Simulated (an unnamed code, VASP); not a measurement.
# Te (Tellurium): VASP beside the unnamed code, part 2 of 2

Aim: how closely do two programs agree when they are given the same cell, functional and k mesh? Of the first pair: The structure shown is the end of the unnamed-code relaxation below.

VASP 6.6.1 and the unnamed code.

So far. Step 4 (Comparison): The largest component of a force difference here is 17 meV/Å.

**6. VASP: single point, PBEsol, start cell, pair 2**

Level of this step: PBEsol; plane waves and PAW (Te) (VASP).

The same cell, functional, mesh and smearing now go to VASP, with its own data sets.

The input, INCAR:

```
SYSTEM = Te
PREC = Accurate
ENCUT = 400
EDIFF = 1E-06
NELM = 120
ISMEAR = 1
SIGMA = 0.2
LREAL = .FALSE.
ALGO = Normal
GGA = PS
NBANDS = 15
LORBIT = 11
LWAVE = .FALSE.
LCHARG = .FALSE.
ISIF = 2
LASPH = .TRUE.
GGA_COMPAT = .FALSE.
KPAR = 2
```

The input, POSCAR:

```
Te
1.0
    4.3858630000      0.0000000000      0.0000000000
   -2.1929320000      3.7982690000      0.0000000000
    0.0000000000      0.0000000000      5.7206050000
Te
3
Direct
    0.2848253582      0.0000000000      0.3333332751
    0.9999998752      0.2848252717      0.6666667249
    0.7151746349      0.7151744650      0.0000000000
```

The input, KPOINTS:

```
Automatic mesh
0
Gamma
12 12 8
0 0 0
```

Potentials, in the order of the species: Te (PBE family, release 64).

Started as:

```bash
$ mpirun -np 2 vasp_std
```

Numbers of over 12 decimals in the logs are rounded to 6 here.

The log of the run:

```text
[banner, memory and clock lines left out]
running    2 mpi-ranks, on    1 nodes
[...]
[... a notice as in an earlier step ...]

 LDA part: xc-table for (Slater+PW92), standard interpolation
 POSCAR, INCAR and KPOINTS ok, starting setup
[...]
entering main loop
       N       E                     dE             d eps       ncg     rms          rms(c)
DAV:   1     0.642871454069E+02    0.64287E+02   -0.57071E+03  3930   0.785E+02
DAV:   2    -0.651454529113E+01   -0.70802E+02   -0.67438E+02  5271   0.132E+02
DAV:   3    -0.105067741754E+02   -0.39922E+01   -0.39728E+01  4602   0.356E+01
DAV:   4    -0.105763500821E+02   -0.69576E-01   -0.69563E-01  5940   0.557E+00
[...]
DAV:  10    -0.105534264986E+02   -0.38738E-05   -0.13115E-05  4859   0.232E-02    0.126E-02
DAV:  11    -0.105534242524E+02    0.22462E-05   -0.58261E-06  4777   0.143E-02    0.504E-03
DAV:  12    -0.105534243536E+02   -0.10123E-06   -0.48563E-07  2672   0.432E-03
   1 F= -.10553424E+02 E0= -.10554506E+02  d E =0.324369E-02
```

OUTCAR, selected parts (step 6):

```text
  Total        0.3792694      0.3792695      1.5107461     -0.0000000      0.0000000      0.0000000
  in kB        6.3764019      6.3764027     25.3991583     -0.0000008      0.0000000      0.0000000
  external PRESSURE =      12.7173210 kB  Pullay stress =       0.0000000 kB

 POSITION                                       TOTAL-FORCE (eV/Angst)
 -----------------------------------------------------------------------------------
      1.24920      0.00000      1.90687         0.074017     -0.000000      0.000000
      3.76126      1.08184      3.81374        -0.037008      0.064100     -0.000000
      1.56833      2.71643      0.00000        -0.037008     -0.064100     -0.000000
 -----------------------------------------------------------------------------------
    total drift:                                0.000138      0.000186     -0.000001

  FREE ENERGIE OF THE ION-ELECTRON SYSTEM (eV)
  ---------------------------------------------------
  free  energy   TOTEN  =       -10.5534243536 eV

  energy  without entropy=      -10.5566680439  energy(sigma->0) =      -10.55450558

[... 1 part as in an earlier step ...]

[... 2 further parts left out ...]
[key lines of the parts left out:]
E-fermi :   6.8059
```

The run ends at a pressure of 1.27 GPa, with forces up to 0.074 eV/Å.

**7. Side by side**

What differs besides the data sets and the points named for the pairs above, as far as they apply: the data sets hold 48 valence electrons in the unnamed code (on its PAW soft_1 files) and 18 in VASP; the cutoff is 420 eV in the unnamed code and 400 eV in VASP. Total energies have different zeros and are not compared.

Forces (eV/Å; atoms numbered as in POSCAR):

```csv
atom,"unnamed code x, y, z","VASP x, y, z"
Te1,"0.054, 0.000, 0.000","0.074, 0.000, 0.000"
Te2,"-0.027, 0.047, 0.000","-0.037, 0.064, 0.000"
Te3,"-0.027, -0.047, 0.000","-0.037, -0.064, 0.000"
```

The forces differ by 11 meV/Å r.m.s., which is 26.7 % of the r.m.s. force of 0.043 eV/Å (both taken over all components).

**8. The unnamed code: relaxation, PBEsol**

This run makes the geometry at which the two programs are then compared. The cell compared in this pair holds 96.32 Å³, against 95.30 Å³ for the pair before.

The structure compared here is the end of the unnamed-code relaxation.

This is the run of step 5 again, met here at its other cell.

**9. VASP: single point, PBEsol, cell relaxed in part, pair 3**

The same cell, functional, mesh and smearing now go to VASP, with its own data sets.

INCAR: that of step 6 with these lines changed.

```diff
@@ -2,3 +2,3 @@
 PREC = Accurate
-ENCUT = 400
+ENCUT = 500
 EDIFF = 1E-06
```

The input, POSCAR:

```
Te
1.0
    4.4094132975      0.0000000000      0.0000000000
   -2.2047066488      3.8186639315      0.0000000000
    0.0000000000      0.0000000000      5.7206050772
Te
3
Direct
    0.2856292997      0.9999999953      0.3333333367
    0.9999999953      0.2856292997      0.6666666633
    0.7143707050      0.7143707050      0.0000000000
```

KPOINTS is that of step 6.

Started as:

```bash
$ mpirun -np 2 vasp_std
```

The log of the run:

```text
[... set-up lines as in an earlier step ...]
 entering main loop
       N       E                     dE             d eps       ncg     rms          rms(c)
DAV:   1     0.715604490561E+02    0.71560E+02   -0.64495E+03  3930   0.936E+02
DAV:   2    -0.588052779994E+01   -0.77441E+02   -0.73683E+02  5293   0.140E+02
DAV:   3    -0.104997844809E+02   -0.46193E+01   -0.45892E+01  4616   0.387E+01
DAV:   4    -0.105780545091E+02   -0.78270E-01   -0.78252E-01  5578   0.593E+00
[...]
DAV:  10    -0.105563100894E+02   -0.37582E-05   -0.12916E-05  4746   0.232E-02    0.104E-02
DAV:  11    -0.105563081726E+02    0.19169E-05   -0.50615E-06  4784   0.136E-02    0.398E-03
DAV:  12    -0.105563082754E+02   -0.10284E-06   -0.43129E-07  2763   0.411E-03
   1 F= -.10556308E+02 E0= -.10557325E+02  d E =0.304965E-02
```

Parts of OUTCAR (step 9):

```text
  Total        0.0335357      0.0335357      1.0854310     -0.0000000      0.0000000     -0.0000000
  in kB        0.5578060      0.5578060     18.0542138     -0.0000000      0.0000000     -0.0000000
  external PRESSURE =       6.3899419 kB  Pullay stress =       0.0000000 kB

 POSITION                                       TOTAL-FORCE (eV/Angst)
 -----------------------------------------------------------------------------------
     -0.94525      3.81866      1.90687         0.017942     -0.000000      0.000000
      3.77968      1.09072      3.81374        -0.008971      0.015538     -0.000000
      1.57498      2.72794      0.00000        -0.008971     -0.015538     -0.000000
 -----------------------------------------------------------------------------------
    total drift:                               -0.000001      0.000015     -0.000000

  FREE ENERGIE OF THE ION-ELECTRON SYSTEM (eV)
  ---------------------------------------------------
  free  energy   TOTEN  =       -10.5563082754 eV

  energy  without entropy=      -10.5593579206  energy(sigma->0) =      -10.55732482

[... 1 part as in an earlier step ...]

[... 2 further parts left out ...]
[key lines of the parts left out:]
E-fermi :   6.6604
```

The run ends at a pressure of 0.64 GPa, with forces up to 0.018 eV/Å.

**10. Differences**

What differs besides the data sets and the points named for the pairs above, as far as they apply: the data sets hold 48 valence electrons in the unnamed code (on its PAW soft_1 files) and 18 in VASP. Total energies have different zeros and are not compared.

The two programs side by side:

| quantity | unnamed code | VASP | difference |
| --- | --- | --- | --- |
| pressure (GPa) | 0.57 | 0.64 | -0.07 |

The largest component of a force difference here is 18 meV/Å.

**11. Summary of results**

```
difference in pressure (single point, PBEsol, cell relaxed in part, pair 1)  : -0.066 GPa
r.m.s. force difference (single point, PBEsol, cell relaxed in part, pair 1) : 9.8 meV/Å
r.m.s. force difference (single point, PBEsol, start cell, pair 2)           : 11 meV/Å
difference in pressure (single point, PBEsol, cell relaxed in part, pair 3)  : -0.069 GPa
r.m.s. force difference (single point, PBEsol, cell relaxed in part, pair 3) : 10 meV/Å
```

In words: The r.m.s. force difference is 11 meV/Å (single point, PBEsol, start cell, pair 2), at about the 12 meV/Å picked in this series as the mark of a large difference. The data sets hold unlike numbers of valence electrons (48 in the unnamed code and 18 in VASP), so part of the differences may come from the potentials. Such differences can come from data sets, numerical settings and the points named under the comparisons, not from the functional's error against experiment.

[Lines on the potential files, build, host, timing and source positions are cut from VASP's logs without a mark.]

[Logs are printed without paths, hosts, clocks, repeated set-up lines and the standing remarks that a program may print on its own settings, such as how far it seeks lower states.]

[Hosts, paths, dates, database ids (printed as entryN), source tags and the programs' standing remarks are cut or masked in the printed files.]

[VASP runs that did not converge can be left out without a line of their own.]
